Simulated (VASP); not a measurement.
# HfOs (Pm-3m) in VASP: single point with PBEsol

Aim: the single point of HfOs with PBEsol.

Program: VASP 6.6.1. These are calculated values, not measurements. Logs are shortened: lines on timing, memory, paths and dates and some standing lists are left out, and cuts for length are marked.

### Step 1. The cell of the first run

The structure is cubic, space group Pm-3m (No. 221). The conventional cell has a = 3.239 Å, b = 3.239 Å, c = 3.239 Å, α = 90.00°, β = 90.00°, γ = 90.00°. Hf (site symmetry m-3m) has 8 Os at 2.81 Å and 6 Hf at 3.24 Å within 3.7 Å. Within 3.7 Å of Os (site symmetry m-3m) lie 8 Hf at 2.81 Å and 6 Os at 3.24 Å.

### Step 2. Single point, PBEsol

INCAR reads:

```
PREC = Accurate
ENCUT = 600
EDIFF = 1E-6
ISMEAR = -1
SIGMA = 0.0272
LREAL = F
LASPH = T
NELM = 120
ALGO = Normal
ISIF = 2
LWAVE = F
LCHARG = T
GGA = PS
LELF = T
LVHAR = T
NBANDS = 16
GGA_COMPAT = F
```

KPOINTS reads:

```
Automatic mesh
0
Gamma
  8 8 8
```

POSCAR reads:

```
HfOs
1.0
    3.2390000000      0.0000000000      0.0000000000
    0.0000000000      3.2390000000      0.0000000000
    0.0000000000      0.0000000000      3.2390000000
Hf Os
1 1
Direct
    0.0000000000      0.0000000000      0.0000000000
    0.5000000000      0.5000000000      0.5000000000
```

Potentials or basis: VASP PAW PBE potentials, release 64 (Hf_pv, Os).

Command:

```console
$ cat potpaw_PBE.64/Hf_pv/POTCAR potpaw_PBE.64/Os/POTCAR > POTCAR
$ mpirun -np 1 vasp_std > vasp.out
```

OUTCAR:

```text
PREC = Accurate
   ENCUT = 600
   EDIFF = 1E-6
   ISMEAR = -1
   LREAL = F
   LASPH = T
   NELM = 120
   ISIF = 2
   GGA = PS

 ion  position               nearest neighbor table
   1  0.000  0.000  0.000-   2 2.81   2 2.81   2 2.81   2 2.81   2 2.81   2 2.81   2 2.81   2 2.81

   2  0.500  0.500  0.500-   1 2.81   1 2.81   1 2.81   1 2.81   1 2.81   1 2.81   1 2.81   1 2.81

  LATTYP: Found a simple cubic cell.
 ALAT       =     3.2390000000

  Lattice vectors:

 A1 = (   3.2390000000,   0.0000000000,   0.0000000000)
 A2 = (   0.0000000000,   3.2390000000,   0.0000000000)
 A3 = (   0.0000000000,   0.0000000000,   3.2390000000)

Analysis of symmetry for initial positions (statically):
=====================================================================
 Subroutine PRICEL returns:
 Original cell was already a primitive cell.

 Routine SETGRP: Setting up the symmetry group for a
 simple cubic supercell.

 Subroutine GETGRP returns: Found 48 space group operations
 (whereof 48 operations were pure point group operations)
 out of a pool of 48 trial point group operations.

The static configuration has the point symmetry O_h .

Analysis of symmetry for dynamics (positions and initial velocities):
=====================================================================
 Subroutine PRICEL returns:
 Original cell was already a primitive cell.

 Routine SETGRP: Setting up the symmetry group for a
 simple cubic supercell.

 Subroutine GETGRP returns: Found 48 space group operations
 (whereof 48 operations were pure point group operations)
 out of a pool of 48 trial point group operations.

The dynamic configuration has the point symmetry O_h .

 Subroutine INISYM returns: Found 48 space group operations
 (whereof 48 operations are pure point group operations),
 and found     1 'primitive' translations

----------------------------------------------------------------------------------------

                                     Primitive cell

  volume of cell :      33.9807

  direct lattice vectors                    reciprocal lattice vectors
     3.239000000  0.000000000  0.000000000     0.308737265  0.000000000  0.000000000
     0.000000000  3.239000000  0.000000000     0.000000000  0.308737265  0.000000000
     0.000000000  0.000000000  3.239000000     0.000000000  0.000000000  0.308737265

  length of vectors
     3.239000000  3.239000000  3.239000000     0.308737265  0.308737265  0.308737265

  position of ions in fractional coordinates (direct lattice)
     0.000000000  0.000000000  0.000000000
     0.500000000  0.500000000  0.500000000

  ion indices of the primitive-cell ions
   primitive index   ion index
                 1           1
                 2           2

----------------------------------------------------------------------------------------

 KPOINTS: Automatic mesh

Automatic generation of k-mesh.
 Grid dimensions read from file:
 generate k-points for:    8    8    8

 Generating k-lattice:

  Cartesian coordinates                     Fractional coordinates (reciprocal lattice)
     0.038592158  0.000000000  0.000000000     0.125000000  0.000000000  0.000000000
     0.000000000  0.038592158  0.000000000     0.000000000  0.125000000  0.000000000
     0.000000000  0.000000000  0.038592158     0.000000000  0.000000000  0.125000000

  Length of vectors
     0.038592158  0.038592158  0.038592158

  Shift w.r.t. Gamma in fractional coordinates (k-lattice)
     0.000000000  0.000000000  0.000000000

 Subroutine IBZKPT returns following result:
 ===========================================

 Found     35 irreducible k-points:

 Following reciprocal coordinates:
            Coordinates               Weight
  0.000000  0.000000  0.000000      1.000000
  0.125000  0.000000  0.000000      6.000000
  0.250000  0.000000  0.000000      6.000000
  0.375000  0.000000  0.000000      6.000000
  0.500000  0.000000  0.000000      3.000000
  0.125000  0.125000  0.000000     12.000000
[... 16 lines left out ...]
  0.375000  0.375000  0.125000     24.000000
  0.500000  0.375000  0.125000     24.000000
 [... further k-points ...]
   k-points           NKPTS =     35   k-points in BZ     NKDIM =     35   number of bands    NBANDS=     16
   number of dos      NEDOS =    301   number of ions     NIONS =      2
   total plane-waves  NPLWV =  21952
   dimension x,y,z NGX =    28 NGY =   28 NGZ =   28
   dimension x,y,z NGXF=    56 NGYF=   56 NGZF=   56
   ions per type =               1   1
   NGX,Y,Z   is equivalent  to a cutoff of  14.37, 14.37, 14.37 a.u.
   NGXF,Y,Z  is equivalent  to a cutoff of  28.74, 28.74, 28.74 a.u.
 SYSTEM =  unknown system
   PREC   = accura    normal or accurate (medium, high low for compatibility)
   ISTART =      0    job   : 0-new  1-cont  2-samecut
   ICHARG =      2    charge: 1-file 2-atom 10-const
   ISPIN  =      1    spin polarized calculation?
   LNONCOLLINEAR =      F non collinear calculations
   LSORBIT =      F    spin-orbit coupling
   LASPH  =      T    aspherical Exc in radial PAW
   ENCUT  =  600.0 eV  44.10 Ry    6.64 a.u.   6.47  6.47  6.47*2*pi/ulx,y,z
   NELM   =    120;   NELMIN=  2; NELMDL= -5     # of ELM steps
   EDIFF  = 0.1E-05   stopping-criterion for ELM
   LREAL  =      F    real-space projection
   EDIFFG = 0.1E-04   stopping-criterion for IOM
   NSW    =      0    number of steps for IOM
   IBRION =     -1    ionic relax: 0-MD 1-quasi-New 2-CG
   NFREE  =      0    steps in history (QN), initial steepest desc. (CG)
   ISIF   =      2    stress and relaxation
   ISYM   =      2    0-nonsym 1-usesym 2-fastsym
   POTIM  = 0.5000    time-step for ionic-motion
   TEBEG  =    0.0;   TEEND  =   0.0 temperature during run
   PSTRESS=    0.0 pullay stress
   NELECT =      18.0000    total number of electrons
   NUPDOWN=      -1.0000    fix difference up-down
   EMIN   =  10.00;   EMAX   =-10.00  energy-range for DOS
   EFERMI =   0.00;   METHOD = LEGACY
   ISMEAR =    -1;   SIGMA  =   0.03  broadening in eV -4-tet -1-fermi 0-gaus
   EFERMI_NEDOS =   21; number of points for ismear=-14 and -15
   IALGO  =     38    algorithm
   IMIX   =      4    mixing-type and parameters
     AMIX     =   0.40;   BMIX     =  1.00
     AMIX_MAG =   1.60;   BMIX_MAG =  1.00
  volume/ion in A,a.u.               =      16.99       114.66
  Fermi-wavevector in a.u.,A,eV,Ry     =   1.324610  2.503150 23.872671  1.754592
  Thomas-Fermi vector in A             =   2.454132
   LORBIT       =      0    0 simple, 1 ext, 2 COOP (PROOUT), +10 PAW based schemes
   GGA     = PS    functional components
   LHFCALC =     F    Hartree Fock is set to
   AEXX    =    0.0000 exact exchange contribution
   IVDW    =     0    specifies the selected vdW correction
   LEPSILON=     F    determine dielectric tensor
   LRPA    =     F    only Hartree local field effects (RPA)
 non-spin polarized calculation
  energy-cutoff  :      600.00
  volume of cell :       33.98
 maximum number of plane-waves:      1145
 NGX is ok and might be reduce to    28
   NGX = 13   NGY = 13   NGZ = 13

 number of electron      18.0000002 magnetization

 Free energy of the ion-electron system (eV)
  ---------------------------------------------------
  ext. energy  EPLUGINS =         0.00000000
  ---------------------------------------------------
  free energy    TOTEN  =       -24.12238882 eV

  energy without entropy =      -24.12162943  energy(sigma->0) =      -24.12200913

 E-fermi :   7.0641     XC(G=0): -12.8733

 val. band max:        7.0340194153   @ k =   0.5000   0.3750   0.0000
 cond. band min:       7.2622499194   @ k =   0.3750   0.1250   0.0000
 fundamental gap:      0.2282305041
 Fermi energy:         7.0640657557

 k-point     1 :       0.0000    0.0000    0.0000
  band No.  band energies     occupation
      1     -23.3339      2.00000
      2     -23.3339      2.00000
      3     -23.3339      2.00000
      4      -2.0965      2.00000
      5       1.6058      2.00000
      6       1.6058      2.00000
[... 8 lines left out ...]
     15      15.0111      0.00000
     16      15.0111      0.00000

 k-point     2 :       0.1250    0.0000    0.0000
  band No.  band energies     occupation
      1     -23.3956      2.00000
      2     -23.3316      2.00000
      3     -23.3316      2.00000
      4      -1.7392      2.00000
      5       1.7709      2.00000
      6       1.8657      2.00000
[... 8 lines left out ...]
     15      13.8886      0.00000
     16      16.8437      0.00000

 k-point     3 :       0.2500    0.0000    0.0000
  band No.  band energies     occupation
      1     -23.5416      2.00000
      2     -23.3260      2.00000
      3     -23.3260      2.00000
      4      -0.7385      2.00000
      5       2.2432      2.00000
      6       2.4720      2.00000
[... 8 lines left out ...]
     15      12.4253      0.00000
     16      19.6507      0.00000

 k-point     4 :       0.3750    0.0000    0.0000
  band No.  band energies     occupation
      1     -23.6836      2.00000
      2     -23.3204      2.00000
      3     -23.3204      2.00000
      4       0.6848      2.00000
      5       2.8429      2.00000
      6       2.9127      2.00000
[... 8 lines left out ...]
     15      12.6113      0.00000
     16      19.9733      0.00000
[... 324 lines left out ...]
 k-point    22 :       0.5000    0.2500    0.1250
  band No.  band energies     occupation
      1     -23.6925      2.00000
      2     -23.4869      2.00000
      3     -23.3505      2.00000
      4       1.8922      2.00000
      5       2.1527      2.00000
      6       3.8867      2.00000
[... 8 lines left out ...]
     15      13.7735      0.00000
     16      18.6011      0.00000

 k-point    23 :       0.3750    0.3750    0.1250
  band No.  band energies     occupation
      1     -23.6231      2.00000
      2     -23.6100      2.00000
      3     -23.3427      2.00000
      4       1.4868      2.00000
      5       2.0644      2.00000
      6       3.7559      2.00000
[... 8 lines left out ...]
     15      14.8602      0.00000
     16      16.9308      0.00000

 k-point    24 :       0.5000    0.3750    0.1250
  band No.  band energies     occupation
      1     -23.6667      2.00000
      2     -23.6070      2.00000
      3     -23.3375      2.00000
      4       1.5501      2.00000
      5       1.8060      2.00000
      6       3.7167      2.00000
[... 8 lines left out ...]
     15      14.1107      0.00000
     16      17.5284      0.00000

 [... further k-points ...]
[... 5 lines left out ...]
  --------------------------------------------------------------------------------------
  -------------------------------------------------------------------------------------
  Total       -0.8999639     -0.8999639     -0.8999639     -0.0000000     -0.0000000     -0.0000000
  in kB      -42.4329100    -42.4329100    -42.4329100     -0.0000000     -0.0000000     -0.0000000
  external PRESSURE =     -42.4329100 kB  Pullay stress =       0.0000000 kB

 VOLUME and BASIS-vectors are now :
 -----------------------------------------------------------------------------
  energy-cutoff  :      600.00
  volume of cell :       33.98
      direct lattice vectors                 reciprocal lattice vectors
     3.239000000  0.000000000  0.000000000     0.308737265  0.000000000  0.000000000
     0.000000000  3.239000000  0.000000000     0.000000000  0.308737265  0.000000000
     0.000000000  0.000000000  3.239000000     0.000000000  0.000000000  0.308737265

 POSITION                                       TOTAL-FORCE (eV/Angst)
 -----------------------------------------------------------------------------------
      0.00000      0.00000      0.00000         0.000000      0.000000      0.000000
      1.61950      1.61950      1.61950         0.000000      0.000000      0.000000
 -----------------------------------------------------------------------------------
    total drift:                               -0.000000      0.000000      0.000000

  FREE ENERGIE OF THE ION-ELECTRON SYSTEM (eV)
  ---------------------------------------------------
  free  energy   TOTEN  =       -24.1223888204 eV

  energy  without entropy=      -24.1216294299  energy(sigma->0) =      -24.12200913
```

Wall time 25 s (1 thread of Intel Xeon 8481C, shared host); peak memory 0.17 GiB.

Results:

* Free energy: -24.1224 eV
* Pressure: -4.2 GPa
* Band gap on the k mesh: zero (bands 9 and 10 overlap by 1.35 eV)

Caveat: the cell stands under tension; the PAW data sets were made with another functional, which shifts forces and pressure a little; spin-orbit coupling is left out, which moves the levels of the heavy elements.

The gap in the log of VASP goes by the Fermi energy; the results here count the filled bands.